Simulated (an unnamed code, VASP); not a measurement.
# Cross-check of CuI between VASP and the unnamed code

Wanted: the spread between two codes on one cell, functional and k mesh.

Method: plane waves, with VASP 6.6.1 beside it; zone-centre phonons at PBEsol and zone-centre phonons at PBEsol with D3(BJ), in the unnamed code.

The database entry behind the starting cell differs from later determinations by our own check (about 0.4 % short), so it need not match the best structure at ambient conditions.

## (1) The structure

The structure is cubic, space group F-43m (No. 216). Conventional cell: a = 5.938 Å, b = 5.938 Å, c = 5.938 Å, α = 90.00°, β = 90.00°, γ = 90.00°. I has 4 Cu at 2.57 Å nearest. Nearest to Cu lie 4 I at 2.57 Å. Farther neighbours and most contacts between anions are not listed.

## (2) the unnamed code: zone-centre phonons, PBEsol

The unnamed code runs on its default PAW (the set named soft_2) files.

Second derivatives magnify differences that forces hide, and they need a tight electronic threshold.

Input file input.yaml:

```yaml
crystal:
  lattice:
    - [0.0, 2.9689493459, 2.9689493459]
    - [2.9689493459, 0.0, 2.9689493459]
    - [2.9689493459, 2.9689493459, 0.0]
  atoms:
    - { symbol: I, position: [0.0, 0.0, 0.0] }
    - { symbol: Cu, position: [0.75, 0.75, 0.75] }
hamiltonian:
  xc: pbesol
  pseudopotentials: { kind: paw }
kpoints:
  mp_grid: { grid: [10, 10, 10] }
scf:
  occupations: { method: fixed }
phonons:
  method: dfpt
  qpoints: [[0, 0, 0]]
  dielectric: true
  rigid_motions: translations
```

Launch:

```
$ dft run input.yaml --threads 4 --pin off --max-ram 9216MiB --backend cpu --events-out ev --progress --plain --runs-dir out
```

Numbers of over 12 decimals in the logs are rounded to 6 here.

The log of the run:

```text
Engine: dft, aarch64-unknown-linux-gnu
Pseudopotentials: kind: paw
Pseudopotential: I, paw, valence charge 17, recommended cutoff 420 eV (normal), I.paw
Pseudopotential: Cu, paw, valence charge 19, recommended cutoff 420 eV (normal), Cu.paw
Functional definition: PBEsol
  exchange = pbesol_x
  correlation = pbesol_c
Crystal: 2 atoms, lattice volume = 52.341 Å³
Basis set: ecut = 420 eV, 965 PW (Γ), exchange–correlation on 60×60×60 points (8 copies of the dense FFT grid, shifted against one another)
Bands: 22, of which v1, the nominal top of the filled ones, is band 18 counted from 1 (17 counted from 0)
Symmetry: 24 space group operations
k-points: 171 of 1000 (irreducible under 4 space group operations, time reversal used)
Non-local potential: I, projectors of the file, l = 0: 2, l = 1: 2, l = 2: 2, l = 3: 2
Non-local potential: Cu, projectors of the file, l = 0: 3, l = 1: 2, l = 2: 3, l = 3: 1
PAW form: soft (Blöchl's): semilocal exchange-correlation on the pseudo side does not see the compensation charge
PAW frozen core: I, regenerated for the run's functional, and the local potential with it (the file was generated under x = pbe(κ = 0.804, μ = 0.219515), c = pbe(β = 0.066725))
PAW frozen core: Cu, regenerated for the run's functional, and the local potential with it (the file was generated under x = pbe(κ = 0.804, μ = 0.219515), c = pbe(β = 0.066725))
PAW one-centre angular grid: I, 590 points (default); XC on 64 Gauss nodes
PAW one-centre angular grid: Cu, 590 points (default); XC on 64 Gauss nodes
Initial density: superposition of atomic densities (neutral atoms: chi_scale 0, normalization atom), corrected by the library's trained network
Initial wavefunctions: pseudopotential atomic-orbital guess
Functional: x = pbesol(κ = 0.804, μ = 0.123457), c = pbesol(β = 0.046)
SCF iter   1: F=—  HF=-14021.295828 eV  |F-HF|=—  |Δ(HF+E_count)|=         —  Δρ=8.73e-3  dr2=2.33e-2  ethr=1.77e-3  ⟨swp⟩=5.0  Hψ=15386  notcnv=0  defer=329
preconditioner: auto → none  [insulator: Δε(μ)=1.091 eV  Ē_g=9.160 eV  n_scr=14 (ndim 8)  ℏωp=21.8 eV  f_vac=0.161  ε∞_Penn≈6.7]
SCF iter   2: F=—  HF=-14021.300592 eV  |F-HF|=—  |Δ(HF+E_count)|=   4.76e-3  Δρ=1.13e-2  dr2=4.37e-2  ethr=6.47e-5  ⟨swp⟩=2.1  Hψ=8572  notcnv=0  defer=336
SCF iter   3: F=—  HF=-14021.289767 eV  |F-HF|=—  |Δ(HF+E_count)|=   1.08e-2  Δρ=1.78e-3  dr2=9.08e-4  ethr=6.47e-5  ⟨swp⟩=2.0  Hψ=6950  notcnv=0  defer=336
SCF iter   4: F=—  HF=-14021.289701 eV  |F-HF|=—  |Δ(HF+E_count)|=   6.64e-5  Δρ=3.79e-4  dr2=3.81e-5  ethr=2.52e-6  ⟨swp⟩=2.0  Hψ=6207  notcnv=0  defer=334
SCF iter   5: F=—  HF=-14021.289718 eV  |F-HF|=—  |Δ(HF+E_count)|=   1.78e-5  Δρ=3.54e-5  dr2=3.86e-7  ethr=1.06e-7  ⟨swp⟩=2.0  Hψ=5008  notcnv=0  defer=334
SCF iter   6: F=—  HF=-14021.289717 eV  |F-HF|=—  |Δ(HF+E_count)|=   1.28e-6  Δρ=7.43e-6  dr2=3.23e-8  ethr=1.07e-9  ⟨swp⟩=2.0  Hψ=6840  notcnv=0  defer=333
SCF iter   7: F=—  HF=-14021.289717 eV  |F-HF|=—  |Δ(HF+E_count)|=   2.33e-8  Δρ=2.11e-6  dr2=1.71e-9  ethr=8.98e-11  ⟨swp⟩=2.0  Hψ=6669  notcnv=0  defer=331
SCF iter   8: F=-14021.289717 eV  HF=-14021.289717 eV  |F-HF|=4.91e-11  |Δ(HF+E_count)|=  9.26e-10  Δρ=4.29e-7  dr2=5.30e-11  ethr=1.00e-12  ⟨swp⟩=8.6  Hψ=26079  notcnv=0
SCF 1 converged in 8 iterations: F = -14021.289717 eV  dr2 = 5.30e-11
  greatest PAW one-centre occupation: 1.000 electrons in one spin orbital (limit 2), on the Cu atom at site 1 (counted from 0), in its partial waves of l = 0
NSCF: frozen V_eff on 2 k-points
DFPT response loops at Γ: preconditioner auto → none (the input reference at scf.mixing.eps_inf says where Resta's filter doesn't serve); β = 0.50; Broyden in place of MSR1
── the response to a field inside a basis, on 10×10×10 k-points: an SCF that follows is theirs, and a resumed run solves both again ──
Bands: 19, of which v1, the nominal top of the filled ones, is band 18 counted from 1 (17 counted from 0)
k-points: 110 of 1000 (irreducible under 6 space group operations, time reversal used)
Initial density: handed on by an earlier stage of this run
Initial wavefunctions: pseudopotential atomic-orbital guess (no wavefunctions were taken with the density)
Eigensolver: Dense (110 Hₖ)
SCF iter   1: F=—  HF=-14021.288424 eV  |F-HF|=—  |Δ(HF+E_count)|=         —  Δρ=1.09e-4  dr2=1.38e-6  ethr=1.00e-1
preconditioner: auto → none  [insulator: Δε(μ)=1.389 eV  Ē_g=7.162 eV  n_scr=14 (ndim 8)  ℏωp=21.8 eV  f_vac=0.154  ε∞_Penn≈10.2]
SCF iter   2: F=—  HF=-14021.288425 eV  |F-HF|=—  |Δ(HF+E_count)|=   1.55e-6  Δρ=1.71e-4  dr2=8.75e-6  ethr=3.83e-9
SCF iter   3: F=—  HF=-14021.288428 eV  |F-HF|=—  |Δ(HF+E_count)|=   3.05e-6  Δρ=1.99e-4  dr2=1.36e-5  ethr=3.83e-9
SCF iter   4: F=-14021.288425 eV  HF=-14021.288425 eV  |F-HF|=9.19e-10  |Δ(HF+E_count)|=   3.55e-6  Δρ=1.09e-5  dr2=2.34e-8  ethr=3.83e-9
SCF 1 converged in 4 iterations: F = -14021.288425 eV  dr2 = 2.34e-8
DFPT response loops at Γ: mixed as the last ones told, above
WARN: field response: ε∞ stands inside a basis, on 10×10×10 points; the force constants stand on the 10×10×10 k-mesh, whose period is 13.75 times the interband length at k = (0.0000, 0.0000, 0.0000), direct gap 1.175 eV, under 14: take them and everything formed from them as unconverged, and compare with a denser kpoints.mp_grid
SCF converged after 8 iterations
Free energy (F): -14021.289717 eV
Harris-Foulkes:  -14021.289717 eV  (|F-HF|=4.91e-11)
Internal energy: -14021.289717 eV  (E = F + TS)
E sigma→0 (E₀):  -14021.289717 eV
Fermi energy:    8.939375 eV
--- Per-component energies (eV) ---
  E_band       = -845.714449
  E_kinetic    = 490.754078
  E_local      = -7473.200267  (includes V_loc(G=0)·N_el)
  E_nonlocal   = 316.313625
  E_hartree    = 3475.268958
  E_xc         = -214.319655
  E_vxc        = -241.440182  (∫ρ·V_xc dr)
  E_paw        = -6375.073337  (= ΣΔE_a)
  E_vpaw       = -888.679562  (= ΣTr[D̂ρ^β])
  E_aug_tail   = 0.000390  (compensation charges beyond the density's cutoff)
  E_ewald      = -4241.651854
  E_core_change = 0.618344  (= ΣΔE_core)
  E_smearing   = -0.000000  (= −TS)
  E_closure    = -0.000000  (closes the sum)
  Σ components = -14021.289717   (vs F -14021.289717, Δ=0.00e0)
--- Band table (eV; the first three rows and the last of 171) ---
  k-point 0: bands = [... 14 lower, 6.7951, 8.9394, 8.9394, 8.9394, 10.1141, 13.7085, 13.7085, 13.7085]
  k-point 1: bands = [... 14 lower, 6.7899, 8.4065, 8.8491, 8.8491, 10.6686, 13.6266, 13.8698, 13.8698]
  k-point 2: bands = [... 14 lower, 6.7827, 7.7283, 8.6316, 8.6316, 11.1715, 13.9806, 14.1937, 14.1937]
  k-point 170: bands = [... 14 lower, 6.7760, 6.9299, 7.1116, 7.5141, 13.2449, 13.6529, 14.7473, 15.8895]
--- Phonons (Γ-DFPT): 2 representative perturbations + reference, on 171 of 1000 k-points (Σ response iterations 7) ---
  k mesh reduced under 4 symmetry operations, with k and −k counted as one. Each operation leaves every solved perturbation unchanged. A smaller set is not considered because the run solves the response to a homogeneous field
  ASR residual: 1.953e-4 → 0.000e0 eV/Å²; symmetrization residual: 2.680e-5 eV/Å²
  ASR residual per site (eV/Å²): 8.40e-5 1.95e-4
  Γ frequencies (cm⁻¹): 0.00 0.00 0.00 144.85 144.85 144.85
  ε∞ (high-frequency dielectric tensor):
        6.702531     0.000000     0.000000
        0.000000     6.702531     0.000000
        0.000000     0.000000     6.702531
  ε⁰ (static dielectric tensor: ions relaxed, cell fixed):
        7.765483     0.000000     0.000000
        0.000000     7.765483     0.000000
        0.000000     0.000000     7.765483
  ε⁰ − ε∞ (ionic part):
        1.062952     0.000000     0.000000
        0.000000     1.062952     0.000000
        0.000000     0.000000     1.062952
  softest optical mode at Γ: 144.85 cm⁻¹; the repairs (sum rule, projections) moved no ω² at Γ by more than (1.23 cm⁻¹)²
  Born effective charges Z* (e; rows j = field, columns β = displacement):
    site 0:
        -1.00222   -0.00000    0.00000
         0.00000   -1.00222   -0.00000
        -0.00000   -0.00000   -1.00222
    site 1:
         1.00222    0.00000   -0.00000
        -0.00000    1.00222    0.00000
         0.00000    0.00000    1.00222
  Z* charge neutrality: 1.190e-4 e pre-enforcement
  solved inside a basis spanned on kpoints, on 10×10×10 k-points, its susceptibility summed on 14×14×14: ε∞ is read to err by 1.8e-2, Z* by 2.0e-2 e (field_mesh: kpoints solves on kpoints); Z* is corrected for what the basis lacks
  optical modes at Γ without the LO–TO term, one row a degenerate level:
      ω (cm⁻¹)  modes    IR ((D/Å)²/amu)
        144.85      3             1.6418
  optical modes at Γ + LO–TO along q̂ = [1.0000, 0.0000, 0.0000]:
      ω (cm⁻¹)  modes    IR ((D/Å)²/amu)
        144.85      2             1.0946
        155.91      1             0.5473
  optical modes at Γ + LO–TO along q̂ = [0.0000, 1.0000, 0.0000]:
      ω (cm⁻¹)  modes    IR ((D/Å)²/amu)
        144.85      2             1.0946
        155.91      1             0.5473
  optical modes at Γ + LO–TO along q̂ = [0.0000, 0.0000, 1.0000]:
      ω (cm⁻¹)  modes    IR ((D/Å)²/amu)
        144.85      2             1.0946
        155.91      1             0.5473
--- Phonons (arbitrary-q DFPT): 1 explicit q-point ---
  q = [0, 0, 0] (of the zone-centre solve; hermiticity 1.64e-5, symmetrization 9.27e-13): -0.00 0.00 0.00 144.85 144.85 144.85
  sum rule: each row above includes the acoustic sum rule's correction from the zone centre's row sums; it moved no ω² by more than (0.91 cm⁻¹)²
```

It took 45 s on 4 threads of Arm Neoverse V1, shared host; peak memory 1 GiB; 2.8 min of CPU time.

Reading the cycles: dr2 is the Hartree energy of the density residual (eV), the measure of convergence; HF is the Harris–Foulkes estimate of the energy, which meets the free energy F at convergence.

(Continued in part 2 of 3.)

[Lines on the potential files, build, host, timing and source positions are cut from VASP's logs without a mark.]

[Logs are printed without paths, hosts, clocks, repeated set-up lines and the standing remarks that a program may print on its own settings, such as how far it seeks lower states.]

[Hosts, paths, dates, database ids (printed as entryN), source tags and the programs' standing remarks are cut or masked in the printed files.]
